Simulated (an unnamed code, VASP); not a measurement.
## SnSe in two plane-wave programs

One calculation is typed for both programs; each brings its own data sets and cutoff. How far apart do they land?

Main program and level: unnamed code; plane waves, with VASP 6.6.1 beside it; band structure at r2SCAN, band structure at LDA and band structure at r2SCAN, spin-orbit coupling.

### 1. Set-up

It takes space group Fm-3m (No. 225, cubic). Conventional cell: a = 6.020 Å, b = 6.020 Å, c = 6.020 Å, α = 90.00°, β = 90.00°, γ = 90.00°. Nearest to Sn lie 6 Se at 3.01 Å. Nearest to Se lie 6 Sn at 3.01 Å. Farther neighbours and most contacts between anions are not listed.

### 2. The unnamed code: band structure, r2SCAN

The unnamed code runs on its default PAW (the set named soft_2) files.

Levels along a path test the potential and the projectors away from the mesh points.

input.yaml reads:

```yaml
crystal:
  lattice:
    - [0.0, 3.01, 3.01]
    - [3.01, 0.0, 3.01]
    - [3.01, 3.01, 0.0]
  atoms:
    - { symbol: Sn, position: [0.0, 0.0, 0.0] }
    - { symbol: Se, position: [0.5, 0.5, 0.5] }
hamiltonian:
  xc: r2scan
  pseudopotentials: { kind: paw }
kpoints:
  mp_grid: { grid: [6, 6, 6] }
  band_path:
    path:
      - [0.0, 0.0, 0.0]
      - [0.16667, 0.0, 0.16667]
      - [0.33333, 0.0, 0.33333]
      - [0.5, 0.0, 0.5]
      - [0.5, 0.08333, 0.58333]
      - [0.5, 0.19444, 0.69444]
      - [0.5, 0.25, 0.75]
      - [0.45833, 0.29167, 0.75]
      - [0.40278, 0.34722, 0.75]
      - [0.375, 0.375, 0.75]
      - [0.20833, 0.20833, 0.41667]
      - [0.08333, 0.08333, 0.16667]
      - [0.0, 0.0, 0.0]
      - [0.22222, 0.22222, 0.22222]
      - [0.38889, 0.38889, 0.38889]
      - [0.51389, 0.47222, 0.51389]
      - [0.55556, 0.38889, 0.55556]
      - [0.61111, 0.27778, 0.61111]
      - [0.61111, 0.25, 0.63889]
      - [0.56944, 0.25, 0.68056]
      - [0.51389, 0.25, 0.73611]
      - [0.5, 0.27778, 0.72222]
      - [0.5, 0.38889, 0.61111]
      - [0.5, 0.47222, 0.52778]
      - [0.48611, 0.48611, 0.52778]
      - [0.43056, 0.43056, 0.63889]
      - [0.38889, 0.38889, 0.72222]
      - [0.59722, 0.19444, 0.59722]
      - [0.55556, 0.11111, 0.55556]
      - [0.5, 0.0, 0.5]
    npoints: 1
scf:
  occupations: { method: gaussian, width: 0.03 }
  n_extra_bands: 7
output:
  forces: true
  stress: true
  eigenvalues: true
  write_density: true
  write_potential: true
  elf: true
  volumetric_format: npy
```

The run is started by

```sh
$ dft run input.yaml --threads 2 --pin off --max-ram 4608MiB --backend cpu --events-out ev --progress --plain --runs-dir out
```

Numbers of over 12 decimals in the logs are rounded to 6 here.

The log of the run:

```text
scf.n_extra_bands = 7 over 15 filled bands (N_el = 30.0): the run solves 22 bands
Engine: dft, aarch64-unknown-linux-gnu
Pseudopotentials: kind: paw
Pseudopotential: Sn, paw, valence charge 14, recommended cutoff 500 eV (meta_gga), Sn.paw
Pseudopotential: Se, paw, valence charge 16, recommended cutoff 500 eV (meta_gga), Se.paw
Functional definition: r2SCAN
  parameter k0 = 0.174
  parameter k1 = 0.065
  parameter a1 = 4.9479
  exchange = r2scan_x(k0 = k0, k1 = k1, a1 = a1)
  correlation = r2scan_c
Crystal: 2 atoms, lattice volume = 54.542 Å³
Basis set: ecut = 500 eV, 1411 PW (Γ), exchange–correlation on 128×128×128 points (64 copies of the dense FFT grid, shifted against one another)
Bands: 22, of which v1, the nominal top of the filled ones, is band 15 counted from 1 (14 counted from 0)
Symmetry: 48 space group operations
Space group: Fm-3m (ITA 225), of the structure as read, at distance tolerance 3.8e-5 Å
k-points: 16 of 216
Non-local potential: Sn, projectors of the file, l = 0: 2, l = 1: 2, l = 2: 2, l = 3: 2
Non-local potential: Se, projectors of the file, l = 0: 2, l = 1: 2, l = 2: 3, l = 3: 1
PAW form: soft (Blöchl's): semilocal exchange-correlation on the pseudo side does not see the compensation charge
PAW frozen core: Sn, regenerated for the run's functional (the file was generated under x = pbe(κ = 0.804, μ = 0.219515), c = pbe(β = 0.066725))
PAW frozen core: Se, regenerated for the run's functional (the file was generated under x = pbe(κ = 0.804, μ = 0.219515), c = pbe(β = 0.066725))
PAW one-centre angular grid: Sn, 590 points (default); XC on 249 of its mesh's 2787 points in the sphere
PAW one-centre angular grid: Se, 590 points (default); XC on 160 Gauss nodes
Initial density: superposition of atomic densities (neutral atoms: chi_scale 0, normalization atom), corrected by the library's trained network
Initial wavefunctions: pseudopotential atomic-orbital guess
Functional: x = r2scan, c = r2scan; τ floored in thin density (d = 2e-4 eV/Å³)
SCF iter   1: F=—  HF=-11517.595681 eV  |F-HF|=—  |Δ(HF+E_count)|=         —  Δρ=4.25e-3  dr2=1.09e-2  dr2_τ=1.75e-3  ethr=1.77e-3  ⟨swp⟩=6.4  Hψ=1755  notcnv=0
preconditioner: auto → none  [insulator: Δε(μ)=0.460 eV  Ē_g=20.922 eV  σ=0.030 eV  W_gap=1.00  n_scr=14 (ndim 8)  ℏωp=22.5 eV  f_vac=0.015  D(μ)=0.00/eV (n_scr^D=0)  ε∞_Penn≈2.2]
SCF iter   2: F=—  HF=-11517.601788 eV  |F-HF|=—  |Δ(HF+E_count)|=   6.11e-3  Δρ=1.60e-3  dr2=8.63e-4  dr2_τ=1.35e-4  ethr=3.64e-5  ⟨swp⟩=2.1  Hψ=790  notcnv=0  defer=38
SCF iter   3: F=—  HF=-11517.601843 eV  |F-HF|=—  |Δ(HF+E_count)|=   5.52e-5  Δρ=6.61e-4  dr2=1.93e-4  dr2_τ=5.04e-6  ethr=2.88e-6  ⟨swp⟩=2.8  Hψ=572  notcnv=0  defer=38
SCF iter   4: F=—  HF=-11517.601859 eV  |F-HF|=—  |Δ(HF+E_count)|=   1.60e-5  Δρ=1.52e-4  dr2=1.84e-5  dr2_τ=5.74e-7  ethr=6.44e-7  ⟨swp⟩=2.0  Hψ=385  notcnv=0  defer=38
SCF iter   5: F=—  HF=-11517.601855 eV  |F-HF|=—  |Δ(HF+E_count)|=   3.99e-6  Δρ=2.60e-5  dr2=3.82e-7  dr2_τ=7.77e-9  ethr=6.12e-8  ⟨swp⟩=2.7  Hψ=445  notcnv=0  defer=38
SCF iter   6: F=-11517.601855 eV  HF=-11517.601855 eV  |F-HF|=1.21e-8  |Δ(HF+E_count)|=   1.34e-8  Δρ=6.10e-6  dr2=3.30e-8  dr2_τ=3.65e-10  ethr=3.33e-10  ⟨swp⟩=12.5  Hψ=2336  notcnv=0
SCF 1 converged in 6 iterations: F = -11517.601855 eV  dr2 = 3.30e-8
  greatest PAW one-centre occupation: 1.000 electrons in one spin orbital (limit 2), on the Se atom at site 1 (counted from 0), in its partial waves of l = 2
NSCF: frozen V_eff on 30 k-points
SCF converged after 6 iterations
Free energy (F): -11517.601855 eV
Harris-Foulkes:  -11517.601855 eV  (|F-HF|=1.21e-8)
Internal energy: -11517.601855 eV  (E = F + TS)
E sigma→0 (E₀):  -11517.601855 eV
Fermi energy:    9.425764 eV
--- Per-component energies (eV) ---
  E_band       = -499.253969
  E_kinetic    = 302.904483
  E_local      = -3324.872268  (includes V_loc(G=0)·N_el)
  E_nonlocal   = -628.588689
  E_hartree    = 1750.552652
  E_xc         = -473.934271
  E_vxc        = -210.974916  (∫ρ·V_xc dr)
  E_paw        = -6080.248115  (= ΣΔE_a)
  E_vpaw       = -150.593035  (= ΣTr[D̂ρ^β])
  E_aug_tail   = -0.000211  (compensation charges beyond the density's cutoff)
  E_vtau       = 11.768912  (kinetic-family band-sum trace: ∫τ·v_τ [+ j·A + Jᵃ·Aᵃ] dr)
  E_ewald      = -3062.385987
  E_core_change = -1.029450  (= ΣΔE_core)
  E_smearing   = -0.000000  (= −TS)
  E_closure    = 0.000000  (closes the sum)
  Σ components = -11517.601855   (vs F -11517.601855, Δ=0.00e0)
--- Forces (eV/Å), atoms counted from 1 ---
  atom   1  Sn    -0.00000000     0.00000000     0.00000000
  atom   2  Se     0.00000000    -0.00000000    -0.00000000
  max |Σ_I F_I| component: 1.25e-30 eV/Å
--- Stress (GPa, compression-positive) ---
       -0.443740      -0.000000       0.000000
        0.000000      -0.443740       0.000000
        0.000000       0.000000      -0.443740
  P = ⅓ Tr σ = -0.4437 GPa (-4.437 kbar)
--- Band table (eV; the first three rows and the last of 16) ---
  k-point 0: bands = [... 11 lower, 3.9466, 6.5495, 6.5495, 6.5495, 13.5544, 13.5544, 13.5544, 15.2426, ... 3 higher]
  k-point 1: bands = [... 11 lower, 2.8611, 6.5915, 6.5915, 7.4295, 12.2322, 12.3725, 12.3725, 15.2653, ... 3 higher]
  k-point 2: bands = [... 11 lower, 1.3233, 6.7199, 6.7199, 8.5061, 10.6037, 10.9195, 10.9195, 16.1861, ... 3 higher]
  k-point 15: bands = [... 11 lower, 2.0225, 3.6087, 4.5008, 7.0997, 11.8081, 13.3003, 14.7219, 15.4690, ... 3 higher]
```

The job ended after 3.5 s (2 threads of Arm Neoverse V2, shared host; peak memory 0.45 GiB; 6 s of CPU time).

### 3. VASP: band structure, r2SCAN

The same cell, functional, mesh and smearing now go to VASP, with its own data sets and cutoff.

Lines of VASP's logs that name or quote its potential files are left out.

INCAR reads:

```
SYSTEM = SnSe
PREC = Accurate
ENCUT = 350
EDIFF = 1E-06
NELM = 100
ISMEAR = 0
SIGMA = 0.03
LREAL = .FALSE.
ALGO = Normal
METAGGA = R2SCAN
LASPH = .TRUE.
NBANDS = 22
LORBIT = 11
LWAVE = .FALSE.
LCHARG = .FALSE.
KPAR = 4
```

POSCAR reads:

```
SnSe
1.0
    0.0000000000      3.0100000000      3.0100000000
    3.0100000000      0.0000000000      3.0100000000
    3.0100000000      3.0100000000      0.0000000000
Sn Se
1 1
Direct
    0.0000000000      0.0000000000      0.0000000000
    0.5000000000      0.5000000000      0.5000000000
```

KPOINTS reads:

```
Automatic mesh
0
Gamma
6 6 6
0 0 0
```

KPOINTS_OPT reads:

```
Line mode
10
Line-mode
Reciprocal
  0.00000000   0.00000000   0.00000000 GAMMA
  0.50000000   0.00000000   0.50000000 X

  0.50000000   0.00000000   0.50000000 X
  0.50000000   0.25000000   0.75000000 W

  0.50000000   0.25000000   0.75000000 W
  0.37500000   0.37500000   0.75000000 K

  0.37500000   0.37500000   0.75000000 K
  0.00000000   0.00000000   0.00000000 GAMMA

  0.00000000   0.00000000   0.00000000 GAMMA
  0.50000000   0.50000000   0.50000000 L

  0.50000000   0.50000000   0.50000000 L
  0.62500000   0.25000000   0.62500000 U

  0.62500000   0.25000000   0.62500000 U
  0.50000000   0.25000000   0.75000000 W

  0.50000000   0.25000000   0.75000000 W
  0.50000000   0.50000000   0.50000000 L

  0.50000000   0.50000000   0.50000000 L
  0.37500000   0.37500000   0.75000000 K

  0.62500000   0.25000000   0.62500000 U
  0.50000000   0.00000000   0.50000000 X
```

Potentials, in the order of the species: Sn_d and Se (PBE family, release 64).

The run is started by

```sh
$ mpirun -np 4 vasp_std
```

The log of the run:

```text
[banner, memory and clock lines left out]
running    4 mpi-ranks, on    1 nodes
 distrk:  each k-point on    1 cores,    4 groups
 distr:  one band on    1 cores,    1 groups

 POSCAR found type information on POSCAR SnSe
 POSCAR found :  2 types and       2 ions
|                                                                             |
|               ----> ADVICE to this user running VASP <----                  |
|                                                                             |
|     You enforced a specific xc type in the INCAR file but a different       |
|     [... a line on the potential file left out ...]
|     I HOPE YOU KNOW WHAT YOU ARE DOING!                                     |
|                                                                             |

 LDA part: xc-table for (None), standard interpolation
 POSCAR, INCAR and KPOINTS ok, starting setup
 FFT: planning ... GRIDC
 FFT: planning ... GRID_SOFT
 FFT: planning ... GRID
 WAVECAR not read
 entering main loop
       N       E                     dE             d eps       ncg     rms          rms(c)
DAV:   1     0.103026247953E+03    0.10303E+03   -0.74382E+03   752   0.892E+02
DAV:   2    -0.289271160308E+02   -0.13195E+03   -0.12545E+03   796   0.302E+02
DAV:   3    -0.429859532275E+02   -0.14059E+02   -0.13983E+02   812   0.783E+01
DAV:   4    -0.433393311224E+02   -0.35338E+00   -0.35326E+00   850   0.130E+01
DAV:   5    -0.433484688423E+02   -0.91377E-02   -0.91375E-02   954   0.204E+00    0.364E+00
DAV:   6    -0.398767766067E+02    0.34717E+01   -0.78358E-01   826   0.102E+01    0.250E+00
DAV:   7    -0.398777027438E+02   -0.92614E-03   -0.13084E-01   812   0.188E+00    0.105E+00
DAV:   8    -0.398835452073E+02   -0.58425E-02   -0.76007E-03   846   0.695E-01    0.427E-01
DAV:   9    -0.398852013367E+02   -0.16561E-02   -0.21679E-03   764   0.339E-01    0.111E-01
DAV:  10    -0.398852030780E+02   -0.17413E-05   -0.14240E-04   998   0.127E-01    0.421E-02
DAV:  11    -0.398852456247E+02   -0.42547E-04   -0.87757E-05   832   0.645E-02    0.225E-02
DAV:  12    -0.398852413430E+02    0.42816E-05   -0.28075E-05   952   0.594E-02    0.480E-03
DAV:  13    -0.398852410290E+02    0.31403E-06   -0.72776E-07   554   0.773E-03
   1 F= -.39885241E+02 E0= -.39885241E+02  d E =-.517759E-23
 Start KPOINTS_OPT (optional k-point list driver)
k-point batch [1-16\100]
       N       E                     dE             ncg
DAV:   1    -0.491382951954E+03   -0.70445E+04      768
DAV:   2    -0.257139864780E+04   -0.20800E+04      762
DAV:   3    -0.279012728030E+04   -0.21873E+03      802
DAV:   4    -0.279570691543E+04   -0.55796E+01      884
DAV:   5    -0.279585308806E+04   -0.14617E+00      892
DAV:   6    -0.279585875669E+04   -0.56686E-02      970
DAV:   7    -0.279585896280E+04   -0.20612E-03     1008
DAV:   8    -0.279585896439E+04   -0.15880E-05      748
DAV:   9    -0.279585896448E+04   -0.89566E-07      594
[...]
k-point batch [97-100\100]
       N       E                     dE             ncg
DAV:   1     0.630362296389E+04   -0.24522E+04      176
DAV:   2     0.578423694977E+04   -0.51939E+03      204
DAV:   3     0.573555760129E+04   -0.48679E+02      208
DAV:   4     0.573443858319E+04   -0.11190E+01      256
DAV:   5     0.573441385666E+04   -0.24727E-01      212
DAV:   6     0.573441359357E+04   -0.26309E-03      258
DAV:   7     0.573441358932E+04   -0.42496E-05      218
DAV:   8     0.573441358929E+04   -0.29813E-07      224
```

OUTCAR, selected parts (step 3):

```text
ion  position               nearest neighbor table
   1  0.000  0.000  0.000-   2 3.01   2 3.01   2 3.01   2 3.01   2 3.01   2 3.01
   2  0.500  0.500  0.500-   1 3.01   1 3.01   1 3.01   1 3.01   1 3.01   1 3.01

  LATTYP: Found a face centered cubic cell.
 ALAT       =     6.0200000000

 Subroutine GETGRP returns: Found 48 space group operations
 (whereof 48 operations were pure point group operations)

The static configuration has the point symmetry O_h .

 Found     16 irreducible k-points:

   k-points           NKPTS =     16   k-points in BZ     NKDIM =     16   number of bands    NBANDS=     22

   dimension x,y,z NGX =    28 NGY =   28 NGZ =   28
   dimension x,y,z NGXF=    56 NGYF=   56 NGZF=   56

   ENCUT  =  350.0 eV  25.72 Ry    5.07 a.u.   6.49  6.49  6.49*2*pi/ulx,y,z

   NELECT =      20.0000    total number of electrons

 k-points in reciprocal lattice and weights: Automatic mesh
   0.00000000  0.00000000  0.00000000       0.005
   0.16666667  0.00000000  0.00000000       0.037
   0.33333333  0.00000000  0.00000000       0.037
   0.50000000  0.00000000  0.00000000       0.019
   0.16666667  0.16666667  0.00000000       0.028
   0.33333333  0.16666667  0.00000000       0.111
   0.50000000  0.16666667  0.00000000       0.111
  -0.33333333  0.16666667  0.00000000       0.111
  -0.16666667  0.16666667  0.00000000       0.056
[...]
-0.33333333  0.33333333  0.16666667       0.111
  -0.33333333  0.50000000  0.16666667       0.056

 average (electrostatic) potential at core
       1-107.3137       2 -57.2688

 E-fermi :   5.9034

 k-point     1 :       0.0000    0.0000    0.0000
  band No.  band energies     occupation
    ...
      6      -9.0328      2.00000
      7       0.4433      2.00000
      8       3.0552      2.00000
      9       3.0552      2.00000
     10       3.0552      2.00000
     11      10.0584      0.00000
     12      10.0586      0.00000
     13      10.0586      0.00000
     14      11.7445      0.00000
     15      11.7445      0.00000
    ...

 k-point     2 :       0.1667    0.0000    0.0000
  band No.  band energies     occupation
    ...
      6      -8.8343      2.00000
      7      -0.6387      2.00000
      8       3.0976      2.00000
      9       3.0976      2.00000
     10       3.9325      2.00000
     11       8.7358      0.00000
     12       8.8762      0.00000
     13       8.8763      0.00000
     14      11.7689      0.00000
     15      12.3907      0.00000
    ...

 k-point     3 :       0.3333    0.0000    0.0000
  band No.  band energies     occupation
    ...
      6      -8.3599      2.00000
      7      -2.1735      2.00000
      8       3.2264      2.00000
      9       3.2265      2.00000
     10       5.0080      2.00000
     11       7.1064      0.00000
     12       7.4235      0.00000
     13       7.4236      0.00000
     14      12.6894      0.00000
     15      14.0811      0.00000
    ...

  Total       -0.2287638     -0.2287638     -0.2287638      0.0000000      0.0000000      0.0000000
  in kB       -6.7199854     -6.7199854     -6.7199854      0.0000000      0.0000000      0.0000000
  external PRESSURE =      -6.7199854 kB  Pullay stress =       0.0000000 kB

  energy-cutoff  :      350.00
  volume of cell :       54.54
      direct lattice vectors                 reciprocal lattice vectors
     0.000000000  3.010000000  3.010000000    -0.166112957  0.166112957  0.166112957
     3.010000000  0.000000000  3.010000000     0.166112957 -0.166112957  0.166112957
     3.010000000  3.010000000  0.000000000     0.166112957  0.166112957 -0.166112957

 POSITION                                       TOTAL-FORCE (eV/Angst)
 -----------------------------------------------------------------------------------
      0.00000      0.00000      0.00000        -0.000000      0.000000     -0.000000
      3.01000      3.01000      3.01000         0.000000      0.000000      0.000000
 -----------------------------------------------------------------------------------
    total drift:                               -0.000000      0.000000      0.000000

  FREE ENERGIE OF THE ION-ELECTRON SYSTEM (eV)
  ---------------------------------------------------
  free  energy   TOTEN  =       -39.8852410290 eV

  energy  without entropy=      -39.8852410290  energy(sigma->0) =      -39.88524103

 total charge
# of ion       s       p       d       tot
------------------------------------------
    1        1.363   0.682   9.985  12.029
    2        1.477   2.337   0.027   3.840
--------------------------------------------------
tot          2.840   3.019  10.012  15.870

[... 3 further parts left out ...]
```

The run ends at a pressure of -0.67 GPa.

### 4. Side by side

Known differences besides the PAW data sets themselves: VASP keeps PBE cores, the unnamed code makes them for the functional; the data sets hold 30 valence electrons in the unnamed code (default PAW (the set named soft_2) files) and 20 in VASP; the cutoff is 500 eV in the unnamed code and 350 eV in VASP. Total energies have different zeros and are not compared.

The two programs side by side:

```csv
quantity,unnamed code,VASP,difference
pressure (GPa),-0.44,-0.67,+0.23
gap over the path points (eV),0.082,0.082,0.000
```

Levels at points of the path, from each program's valence-band top (eV; 4 filled, then empty):

```csv
k (reciprocal lattice),unnamed code,VASP
0.000 0.000 0.000,-5.33 -2.73 -2.73 -2.73 4.27 4.27 4.27,-5.34 -2.73 -2.73 -2.73 4.28 4.28 4.28
0.167 0.000 0.167,-6.41 -3.15 -3.15 -1.24 1.49 4.20 4.20,-6.41 -3.15 -3.15 -1.24 1.49 4.20 4.20
0.333 0.000 0.333,-7.09 -3.88 -3.88 -3.69 3.45 3.68 4.83,-7.09 -3.87 -3.87 -3.68 3.46 3.67 4.83
0.500 0.000 0.500,-6.43 -6.04 -4.19 -4.19 3.03 5.38 5.38,-6.43 -6.03 -4.19 -4.19 3.04 5.38 5.38
0.500 0.083 0.583,-6.79 -5.94 -4.36 -3.53 3.32 4.37 5.57,-6.79 -5.94 -4.36 -3.52 3.32 4.37 5.57
0.500 0.194 0.694,-7.36 -5.55 -4.94 -1.73 1.97 4.28 5.24,-7.36 -5.54 -4.94 -1.72 1.97 4.29 5.24
0.500 0.250 0.750,-7.44 -5.26 -5.26 -1.21 1.36 4.79 4.79,-7.44 -5.25 -5.25 -1.20 1.36 4.79 4.79
0.458 0.292 0.750,-7.47 -5.46 -4.86 -1.55 1.71 4.38 5.11,-7.47 -5.45 -4.86 -1.55 1.71 4.38 5.11
0.403 0.347 0.750,-7.54 -5.60 -3.99 -2.55 2.79 3.80 5.36,-7.54 -5.60 -3.99 -2.55 2.79 3.80 5.36
0.375 0.375 0.750,-7.55 -5.62 -3.70 -2.87 3.20 3.50 5.36,-7.55 -5.62 -3.69 -2.86 3.20 3.50 5.36
```

Among the levels compared (up to four filled and three empty ones at each point), filled levels agree within 6 meV and empty ones within 4 meV.

[end of part 1 of 2]

[Lines on the potential files, build, host, timing and source positions are cut from VASP's logs without a mark.]

[Logs are printed without paths, hosts, clocks, repeated set-up lines and the standing remarks that a program may print on its own settings, such as how far it seeks lower states.]

[Hosts, paths, dates, database ids (printed as entryN), source tags and the programs' standing remarks are cut or masked in the printed files.]
